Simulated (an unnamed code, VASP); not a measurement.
## Al2O3 (glassy Al2O3): VASP beside the unnamed code

One calculation is typed for both programs; each brings its own data sets. How far apart do they land? Of the first pair: The structure shown is the start of the unnamed-code relaxation below; VASP solves that cell, so the two are compared at the walk's first step.

Calculated with the unnamed code; plane waves, with VASP 6.6.1 beside it; PBE.

### 1. Starting point

The cell holds 180 atoms: 72 Al and 108 O. Its edges and angles: a = 12.596 Å, b = 12.596 Å, c = 12.596 Å, α = 90.0°, β = 90.0°, γ = 90.0°. As first built, before any earlier steps moved the atoms or strained the cell (in the runner's words): 180 atoms (72 Al, 108 O) placed at random at 3.05 g/cm^3, melted at 4500 K for 20 ps at fixed volume with the Morse and Coulomb pair potential with partial charges (Pedone, Malavasi, Menziani, Cormack and Segre, J. Phys. Chem. B 110, 11780 (2006)). Quenched from 4500 K to 300 K at 20 K/ps and fixed volume, held 5 ps. The density is a measured one.

### 2. The unnamed code: relaxation, PBE

The unnamed code runs on its PAW soft_1 files.

The two programs are compared at the cell with which this relaxation starts, whose forces are those of its first step.

Contents of input.yaml:

```yaml
crystal:
  lattice:
    - [12.5958, 0.0, 0.0]
    - [0.0, 12.5958, 0.0]
    - [0.0, 0.0, 12.5958]
  atoms:
    - { symbol: Al, position: [0.09844, 0.35257, 0.8387] }
    - { symbol: Al, position: [0.63482, 0.66544, 0.25388] }
    - { symbol: Al, position: [0.86758, 0.36187, 0.7569] }
    - { symbol: Al, position: [0.92127, 0.41456, 0.98736] }
    - { symbol: Al, position: [0.47199, 0.66721, 0.40301] }
    - { symbol: Al, position: [0.22901, 0.5698, 0.77552] }
    - { symbol: Al, position: [0.94924, 0.81588, 0.67912] }
    - { symbol: Al, position: [0.31596, 0.52431, 0.01444] }
    - { symbol: Al, position: [0.53604, 0.65996, 0.96498] }
    - { symbol: Al, position: [0.82184, 0.52958, 0.31438] }
    - { symbol: Al, position: [0.21902, 0.123, 0.81561] }
    - { symbol: Al, position: [0.31332, 0.93582, 0.12234] }
    - { symbol: Al, position: [0.99822, 0.14109, 0.72606] }
    - { symbol: Al, position: [0.1506, 0.92797, 0.95966] }
    - { symbol: Al, position: [0.43311, 0.25217, 0.78411] }
    - { symbol: Al, position: [0.09677, 0.42427, 0.51597] }
    - { symbol: Al, position: [0.44478, 0.07908, 0.53462] }
    - { symbol: Al, position: [0.5131, 0.41166, 0.97793] }
    - { symbol: Al, position: [0.80821, 0.58622, 0.67625] }
    - { symbol: Al, position: [0.92797, 0.06018, 0.47744] }
    - { symbol: Al, position: [0.69168, 0.52859, 0.85164] }
    - { symbol: Al, position: [0.10083, 0.62934, 0.43104] }
    - { symbol: Al, position: [0.6795, 0.186, 0.77958] }
    - { symbol: Al, position: [0.79049, 0.16323, 0.5982] }
    - { symbol: Al, position: [0.58165, 0.85669, 0.10955] }
    - { symbol: Al, position: [0.60167, 0.39572, 0.67707] }
    - { symbol: Al, position: [0.18034, 0.76117, 0.63149] }
    - { symbol: Al, position: [0.91103, 0.93986, 0.89069] }
    - { symbol: Al, position: [0.89529, 0.74541, 0.35128] }
    - { symbol: Al, position: [0.42914, 0.16404, 0.18941] }
[... 144 atom lines left out ...]
    - { symbol: O, position: [0.20658, 0.89103, 0.39632] }
    - { symbol: O, position: [0.8942, 0.71165, 0.21624] }
    - { symbol: O, position: [0.4678, 0.84475, 0.19663] }
    - { symbol: O, position: [0.98504, 0.09097, 0.15403] }
    - { symbol: O, position: [0.00287, 0.9348, 0.99709] }
    - { symbol: O, position: [0.06912, 0.8403, 0.60198] }
kpoints:
  mp_grid: { grid: [1, 1, 1] }
hamiltonian:
  xc: pbe
  pseudopotentials: { kind: paw, paw: { folder: soft_1 } }
scf:
  occupations: { method: fixed }
output:
  forces: true
relax:
  f_tol: 0.05
  max_steps: 120
```

Launch:

```console
dft run input.yaml --threads 4 --pin off --max-ram 15872MiB --backend cpu --events-out ev --progress --plain --runs-dir out
```

Numbers of over 12 decimals in the logs are rounded to 6 here.

What it wrote:

```text
Engine: dft, aarch64-unknown-linux-gnu
Pseudopotentials: kind: paw
Pseudopotential: Al, paw, valence charge 3, recommended cutoff 420 eV (normal), soft_1/Al.paw
Pseudopotential: O, paw, valence charge 6, recommended cutoff 420 eV (normal), soft_1/O.paw
Functional definition: PBE
  parameter kappa = 0.804
  parameter beta = 0.066725
  exchange = pbe_x(kappa = kappa, mu = beta*pi^2/3)
  correlation = pbe_c(beta = beta)
Crystal: 180 atoms, lattice volume = 1998.376 Å³
Basis set: ecut = 420 eV, 39127 PW (Γ), exchange–correlation on 180×180×180 points (8 copies of the dense FFT grid, shifted against one another)
Bands: 612, of which v1, the nominal top of the filled ones, is band 432 counted from 1 (431 counted from 0)
Symmetry: 1 space group operations
Space group: P1 (ITA 1), of the structure as read, at distance tolerance 1.3e-4 Å
k-points: 1
Non-local potential: Al, projectors of the file, l = 0: 2, l = 1: 2, l = 2: 1
Non-local potential: O, projectors of the file, l = 0: 2, l = 1: 2, l = 2: 1
PAW form: soft (Blöchl's): semilocal exchange-correlation on the pseudo side does not see the compensation charge
PAW one-centre angular grid: Al, 110 points (default); XC on 64 Gauss nodes
PAW one-centre angular grid: O, 110 points (default); XC on 64 Gauss nodes
Initial density: superposition of atomic densities (chi_scale 0.1, normalization cell, long waves kept (reshape's long-wave potential 0.08 eV rms))
Initial wavefunctions: pseudopotential atomic-orbital guess
Functional: x = pbe(κ = 0.804, μ = 0.219515), c = pbe(β = 0.066725)
SCF iter   1: F=—  HF=-100316.588613 eV  |F-HF|=—  |Δ(HF+E_count)|=         —  Δρ=1.32e-1  dr2=3.56e2  ethr=3.10e-3  ⟨swp⟩=5.0  Hψ=1838  notcnv=0  defer=175
preconditioner: auto → Resta (q_TF=auto, 2.372 Å⁻¹)  ε∞=3.1  [insulator: Δε(μ)=5.205 eV  Ē_g=16.914 eV  n_scr=460 (ndim 8)  ℏωp=24.4 eV  f_vac=0.004  ε∞_Penn≈3.1]
SCF iter   2: F=—  HF=-100221.797172 eV  |F-HF|=—  |Δ(HF+E_count)|=    9.48e1  Δρ=4.64e-2  dr2=2.17e1  ethr=3.10e-3  ⟨swp⟩=3.0  Hψ=1098  notcnv=0  defer=175
SCF iter   3: F=—  HF=-100218.566876 eV  |F-HF|=—  |Δ(HF+E_count)|=    3.23e0  Δρ=2.31e-2  dr2=7.27e0  ethr=2.51e-3  ⟨swp⟩=2.0  Hψ=579  notcnv=0  defer=133
automatic band count: iteration 3 solves 568 bands in place of 612: the levels show a gap, and the empty bands left out lie too high to hold charge; the band table lists the bands solved (type scf.n_extra_bands for more)
SCF iter   4: F=—  HF=-100218.340600 eV  |F-HF|=—  |Δ(HF+E_count)|=   2.26e-1  Δρ=5.57e-3  dr2=4.74e-1  ethr=8.42e-4  ⟨swp⟩=3.0  Hψ=773  notcnv=0  defer=134
SCF iter   5: F=—  HF=-100218.291420 eV  |F-HF|=—  |Δ(HF+E_count)|=   4.92e-2  Δρ=1.63e-3  dr2=4.66e-2  ethr=5.48e-5  ⟨swp⟩=2.0  Hψ=918  notcnv=0  defer=134
SCF iter   6: F=—  HF=-100218.339023 eV  |F-HF|=—  |Δ(HF+E_count)|=   4.76e-2  Δρ=6.19e-4  dr2=6.86e-3  ethr=5.39e-6  ⟨swp⟩=3.0  Hψ=787  notcnv=0  defer=134
SCF iter   7: F=—  HF=-100218.343248 eV  |F-HF|=—  |Δ(HF+E_count)|=   4.23e-3  Δρ=3.29e-4  dr2=1.77e-3  ethr=7.94e-7  ⟨swp⟩=2.0  Hψ=872  notcnv=0  defer=134
SCF iter   8: F=—  HF=-100218.343666 eV  |F-HF|=—  |Δ(HF+E_count)|=   4.18e-4  Δρ=6.73e-5  dr2=9.30e-5  ethr=2.05e-7  ⟨swp⟩=2.0  Hψ=827  notcnv=0  defer=134
SCF iter   9: F=—  HF=-100218.343799 eV  |F-HF|=—  |Δ(HF+E_count)|=   1.33e-4  Δρ=4.61e-5  dr2=3.26e-5  ethr=7.23e-9  ⟨swp⟩=4.0  Hψ=1682  notcnv=0
SCF iter  10: F=-100218.343804 eV  HF=-100218.343803 eV  |F-HF|=9.40e-7  |Δ(HF+E_count)|=   3.76e-6  Δρ=1.25e-5  dr2=2.84e-6  ethr=3.78e-9  ⟨swp⟩=1.0  Hψ=1439  notcnv=0
SCF 1 converged in 10 iterations: F = -100218.343804 eV  dr2 = 2.84e-6
  greatest PAW one-centre occupation: 0.864 electrons in one spin orbital (limit 2), on the O atom at site 136 (counted from 0), in its partial waves of l = 0
relax step   1: F+E_penalty+E_count = -100218.34380375 eV  Δ(F+E_penalty+E_count) = +0.000e0 eV  max|allowed force component| = 3.157e0 eV/Å  Δτ_max = 0.0000 Å  (10 SCF iters, dr2 threshold 6.25e-5 eV, accepted)
Initial density: handed on by an earlier stage of this run
Initial wavefunctions: those handed on with the density
iter 1 solved again at ethr=1.72e-4 eV; its pass at ethr=3.10e-3 eV (dr2=1.49e0 eV) is discarded
SCF iter   1: F=—  HF=-100224.722445 eV  |F-HF|=—  |Δ(HF+E_count)|=         —  Δρ=8.70e-3  dr2=1.50e0  ethr=1.72e-4  ⟨swp⟩=1.0  Hψ=1710  notcnv=0  defer=134
automatic band count: iteration 1 solves 568 bands in place of 612: the levels show a gap, and the empty bands left out lie too high to hold charge; the band table lists the bands solved (type scf.n_extra_bands for more)
preconditioner: auto → Resta (q_TF=auto, 2.372 Å⁻¹)  ε∞=3.7  [insulator: Δε(μ)=3.066 eV  Ē_g=14.929 eV  n_scr=460 (ndim 8)  ℏωp=24.4 eV  f_vac=0.037  ε∞_Penn≈3.7]
SCF iter   2: F=—  HF=-100224.353462 eV  |F-HF|=—  |Δ(HF+E_count)|=   3.69e-1  Δρ=4.31e-3  dr2=3.88e-1  ethr=1.72e-4  ⟨swp⟩=3.0  Hψ=785  notcnv=0  defer=134
[...]
- { symbol: O, position: [0.448223, 0.531740, 0.962636] }
    - { symbol: O, position: [0.193981, 0.990275, 0.076979] }
    - { symbol: O, position: [0.660745, 0.858961, 0.757749] }
    - { symbol: O, position: [0.784523, 0.246739, 0.478680] }
    - { symbol: O, position: [0.908017, 0.285266, 0.041376] }
    - { symbol: O, position: [0.855598, 0.890622, 0.641286] }
    - { symbol: O, position: [0.308457, 0.170303, 0.090604] }
    - { symbol: O, position: [0.914352, 0.473705, 0.695096] }
    - { symbol: O, position: [0.435512, 0.298120, 0.926442] }
    - { symbol: O, position: [0.991626, 0.282365, 0.778399] }
    - { symbol: O, position: [0.193952, 0.791850, 0.935048] }
    - { symbol: O, position: [0.266509, 0.800892, 0.155317] }
    - { symbol: O, position: [0.988180, 0.391118, 0.431536] }
    - { symbol: O, position: [0.812468, 0.636305, 0.417604] }
    - { symbol: O, position: [0.871759, 0.514431, 0.066837] }
    - { symbol: O, position: [0.384211, 0.016041, 0.425149] }
    - { symbol: O, position: [0.122532, 0.465717, 0.184239] }
    - { symbol: O, position: [0.783101, 0.941083, 0.927001] }
    - { symbol: O, position: [0.360594, 0.672129, 0.315112] }
    - { symbol: O, position: [0.667635, 0.788208, 0.165642] }
    - { symbol: O, position: [0.609313, 0.701581, 0.381656] }
    - { symbol: O, position: [0.071429, 0.674150, 0.097241] }
    - { symbol: O, position: [0.200415, 0.243687, 0.893210] }
    - { symbol: O, position: [0.486533, 0.470974, 0.663763] }
[...]
- { symbol: O, position: [0.941750, 0.542361, 0.262344] }
    - { symbol: O, position: [0.493305, 0.752057, 0.653429] }
    - { symbol: O, position: [0.205484, 0.886356, 0.397949] }
    - { symbol: O, position: [0.876703, 0.728120, 0.221367] }
    - { symbol: O, position: [0.462748, 0.844456, 0.202118] }
    - { symbol: O, position: [1.010124, 0.093219, 0.143234] }
    - { symbol: O, position: [0.00769177, 0.925388, 0.993255] }
    - { symbol: O, position: [0.068589, 0.837401, 0.605360] }
```

It took 3.6 min on 4 threads of Arm Neoverse V1, shared host; peak memory 2.8 GiB.

### 3. VASP: single point, PBE, start cell, pair 1

The same cell, functional and mesh now go to VASP, with its own data sets.

Lines of VASP's logs that name or quote its potential files are left out.

Contents of INCAR:

```
SYSTEM = Al2O3
PREC = Accurate
ENCUT = 520
EDIFF = 1E-06
NELM = 120
ISMEAR = 0
SIGMA = 0.01
LREAL = Auto
ALGO = Normal
GGA = PE
NBANDS = 558
LORBIT = 11
LWAVE = .FALSE.
LCHARG = .FALSE.
ISIF = 2
LASPH = .TRUE.
GGA_COMPAT = .FALSE.
EFERMI = MIDGAP
```

Contents of POSCAR:

```
Al2O3
1.0
   12.5958000000      0.0000000000      0.0000000000
    0.0000000000     12.5958000000      0.0000000000
    0.0000000000      0.0000000000     12.5958000000
Al O
72 108
Direct
    0.0984375744      0.3525699043      0.8387002017
    0.6348227187      0.6654360977      0.2538782769
    0.8675828451      0.3618666540      0.7569030947
    0.9212674066      0.4145588212      0.9873608663
    0.4719906636      0.6672065292      0.4030073517
    0.2290128456      0.5698010448      0.7755204116
    0.9492370473      0.8158830721      0.6791231998
    0.3159624637      0.5243096905      0.0144413217
    0.5360437606      0.6599580813      0.9649803903
    0.8218374379      0.5295812890      0.3143825720
    0.2190174503      0.1230013179      0.8156131409
    0.3133187253      0.9358198765      0.1223423681
    0.9982216294      0.1410867114      0.7260594801
    0.1505978183      0.9279680528      0.9596611569
    0.4331126248      0.2521713587      0.7841105765
    0.0967703520      0.4242684069      0.5159735785
    0.4447831817      0.0790819162      0.5346226520
    0.5130996046      0.4116610299      0.9779291510
    0.8082138491      0.5862192159      0.6762492259
    0.9279680528      0.0601787898      0.4774369234
    0.6916829419      0.5285888947      0.8516410232
    0.1008272599      0.6293367630      0.4310405056
    0.6794963400      0.1859985074      0.7795773194
    0.7904936566      0.1632290128      0.5981993998
    0.5816462630      0.8566903253      0.1095523905
    0.6016688102      0.3957192080      0.6770669588
    0.1803378904      0.7611664206      0.6314882739
    0.9110338367      0.9398609060      0.8906937233
    0.8952904937      0.7454071992      0.3512837613
    0.4291430477      0.1640388066      0.1894123438
[... 144 atom lines left out ...]
    0.2065767954      0.8910271678      0.3963225837
    0.8942028295      0.7116499151      0.2162387462
    0.4677987901      0.8447498372      0.1966290351
    0.9850426333      0.0909668302      0.1540275330
    0.0028739739      0.9348036647      0.9970863304
    0.0691182775      0.8403039108      0.6019784373
```

Contents of KPOINTS:

```
Automatic mesh
0
Gamma
1 1 1
0 0 0
```

Potentials, in the order of the species: Al and O (PBE family, release 64).

Launch:

```console
export OMP_NUM_THREADS=3
mpirun -np 1 vasp_gam
```

What it wrote:

```text
[banner, memory and clock lines left out]
running    1 mpi-ranks, on    1 nodes
[...]
Offloading initialized ...    1 GPUs detected
[...]
LDA part: xc-table for (Slater+PW92), standard interpolation
 POSCAR, INCAR and KPOINTS ok, starting setup
[...]
entering main loop
       N       E                     dE             d eps       ncg     rms          rms(c)
DAV:   1     0.734056093085E+04    0.73406E+04   -0.50648E+05  1132   0.153E+03
DAV:   2    -0.855584902437E+03   -0.81961E+04   -0.79034E+04  1378   0.363E+02
DAV:   3    -0.149773361123E+04   -0.64215E+03   -0.63748E+03  1312   0.106E+02
DAV:   4    -0.150939013862E+04   -0.11657E+02   -0.11608E+02  1312   0.158E+01
[...]
DAV:  17    -0.131096781938E+04    0.35265E-05   -0.88194E-05  1296   0.165E-02    0.101E-02
DAV:  18    -0.131096781971E+04   -0.33293E-06   -0.13841E-05  1312   0.634E-03    0.856E-03
DAV:  19    -0.131096781894E+04    0.77683E-06   -0.53827E-06  1248   0.543E-03
   1 F= -.13109678E+04 E0= -.13109678E+04  d E =0.000000E+00
```

Hardware: 1 × NVIDIA H100 80GB HBM3 (shared with other runs) with 1 MPI rank × 3 threads of AMD EPYC 7R13 (Zen 3), shared host.

OUTCAR, selected parts (step 3):

```text
  FREE ENERGIE OF THE ION-ELECTRON SYSTEM (eV)
  ---------------------------------------------------
  free  energy   TOTEN  =     -1310.9678189355 eV

  energy  without entropy=    -1310.9678189355  energy(sigma->0) =    -1310.96781894

[... 1 further part left out ...]
```

The run ends at a pressure of 4.42 GPa, with forces up to 3.8 eV/Å.

### 4. Comparison

Known differences besides the potentials themselves: fixed occupations in the unnamed code, narrow Gaussian smearing in VASP; the cutoff is 420 eV in the unnamed code and 520 eV in VASP (PREC = Accurate, projectors in real space). Total energies have different zeros and are not compared.

Forces on 8 of the 180 atoms, those with the largest forces and the largest differences (eV/Å; atoms numbered as in POSCAR):

| atom | unnamed code x, y, z | VASP x, y, z |
| --- | --- | --- |
| Al14 | -2.984, -1.386, 1.585 | -3.008, -1.422, 1.610 |
| Al44 | 1.253, -2.583, -1.967 | 1.247, -2.585, -1.949 |
| O76 | 0.756, 3.157, 0.366 | 0.759, 3.177, 0.373 |
| O83 | -2.638, -1.743, -1.516 | -2.656, -1.764, -1.534 |
| O118 | 1.229, 1.954, -2.731 | 1.244, 1.981, -2.757 |
| O160 | 1.631, -0.914, -2.894 | 1.642, -0.930, -2.911 |
| O164 | -0.410, -1.244, 1.372 | -0.422, -1.279, 1.401 |
| O167 | 1.570, -2.906, 1.852 | 1.600, -2.946, 1.876 |

The forces differ by 12 meV/Å r.m.s., which is 1.3 % of the r.m.s. force of 0.972 eV/Å (both taken over all components).

### 5. The unnamed code: relaxation, PBE

This run makes the geometry at which the two programs are then compared.

The structure compared here is the end of the unnamed-code relaxation.

This is the run of step 2 again, met here at its other cell.

### 6. VASP: single point, PBE, relaxed atoms in a fixed cell, pair 2

The same cell, functional and mesh now go to VASP, with its own data sets.

INCAR is that of step 3.

Contents of POSCAR:

```
Al2O3
1.0
   12.5958000000      0.0000000000      0.0000000000
    0.0000000000     12.5958000000      0.0000000000
    0.0000000000      0.0000000000     12.5958000000
Al O
72 108
Direct
    0.1080100000      0.3463500000      0.8357300000
    0.6281600000      0.6761600000      0.2410400000
    0.8642900000      0.3584400000      0.7566700000
    0.9271200000      0.4164900000      0.9823500000
    0.4734600000      0.6577200000      0.4037200000
    0.2300100000      0.5713100000      0.7756300000
    0.9505600000      0.8031100000      0.6795900000
    0.3191800000      0.5349200000      0.0121400000
    0.5354300000      0.6603800000      0.9561300000
    0.8138500000      0.5326200000      0.3231000000
    0.2299800000      0.1231300000      0.8163200000
    0.3147900000      0.9293300000      0.1255300000
    0.0034700000      0.1455200000      0.7292900000
    0.1445600000      0.9272500000      0.9578600000
    0.4301500000      0.2457100000      0.7887500000
    0.1153600000      0.4111900000      0.4880000000
    0.4485200000      0.0839400000      0.5331700000
    0.5146100000      0.4092000000      0.9706700000
    0.8135800000      0.5831100000      0.6847000000
    0.9298700000      0.0615300000      0.4856100000
    0.6786000000      0.5361500000      0.8485700000
    0.1076800000      0.6278200000      0.4414400000
    0.6744600000      0.1822000000      0.7746600000
    0.7855600000      0.1580500000      0.5939600000
    0.5544500000      0.8704500000      0.0942400000
    0.6000900000      0.3947500000      0.6949800000
    0.1838400000      0.7608700000      0.6349500000
    0.9140300000      0.9438700000      0.8833900000
    0.8909900000      0.7451900000      0.3588800000
    0.4142600000      0.1517700000      0.1896700000
[... 144 atom lines left out ...]
    0.2054800000      0.8863600000      0.3979500000
    0.8767000000      0.7281200000      0.2213700000
    0.4627500000      0.8444600000      0.2021200000
    0.0101200000      0.0932200000      0.1432300000
    0.0076900000      0.9253900000      0.9932600000
    0.0685900000      0.8374000000      0.6053600000
```

KPOINTS is that of step 3.

What it wrote:

```text
[... set-up lines as in an earlier step ...]
 entering main loop
       N       E                     dE             d eps       ncg     rms          rms(c)
DAV:   1     0.734063663911E+04    0.73406E+04   -0.50575E+05  1132   0.153E+03
DAV:   2    -0.853180772951E+03   -0.81938E+04   -0.79043E+04  1378   0.362E+02
DAV:   3    -0.150045244028E+04   -0.64727E+03   -0.64245E+03  1320   0.106E+02
DAV:   4    -0.151225164383E+04   -0.11799E+02   -0.11751E+02  1312   0.159E+01
[...]
DAV:  17    -0.132200588060E+04    0.53546E-05   -0.10725E-04  1296   0.181E-02    0.123E-02
DAV:  18    -0.132200587992E+04    0.67952E-06   -0.13689E-05  1304   0.685E-03    0.877E-03
DAV:  19    -0.132200587923E+04    0.68656E-06   -0.89196E-06  1296   0.633E-03
   1 F= -.13220059E+04 E0= -.13220059E+04  d E =0.000000E+00
```

Parts of OUTCAR (step 6):

```text
  FREE ENERGIE OF THE ION-ELECTRON SYSTEM (eV)
  ---------------------------------------------------
  free  energy   TOTEN  =     -1322.0058792348 eV

  energy  without entropy=    -1322.0058792348  energy(sigma->0) =    -1322.00587923
```

The run ends at a pressure of 0.54 GPa, with forces up to 0.046 eV/Å.

### 7. Comparison

Both answers:

| quantity | unnamed code | VASP | difference |
| --- | --- | --- | --- |
| gap on the k mesh (eV) | 3.425 | 3.411 | +0.014 |

The largest component of a force difference here is 26 meV/Å. A gap on the mesh is an upper bound, since the band edges may lie between its points.

### 8. Summary of results

* r.m.s. force difference (single point, PBE, start cell, pair 1): 1.3 % of the r.m.s. force
* difference in gap on the k mesh (single point, PBE, relaxed atoms in a fixed cell, pair 2): 0.014 eV
* r.m.s. force difference (single point, PBE, relaxed atoms in a fixed cell, pair 2): 7.9 meV/Å

**Reading.** The r.m.s. force difference is 7.9 meV/Å (single point, PBE, relaxed atoms in a fixed cell, pair 2), within the 12 meV/Å picked in this series as the mark of a large difference. How closely two codes agree says nothing of how well the functional describes the real material.

[Lines on the potential files, build, host, timing and source positions are cut from VASP's logs without a mark.]

[Logs are printed without paths, hosts, clocks, repeated set-up lines and the standing remarks that a program may print on its own settings, such as how far it seeks lower states.]

[Hosts, paths, dates, database ids (printed as entryN), source tags and the programs' standing remarks are cut or masked in the printed files.]

[VASP runs that did not converge can be left out without a line of their own.]
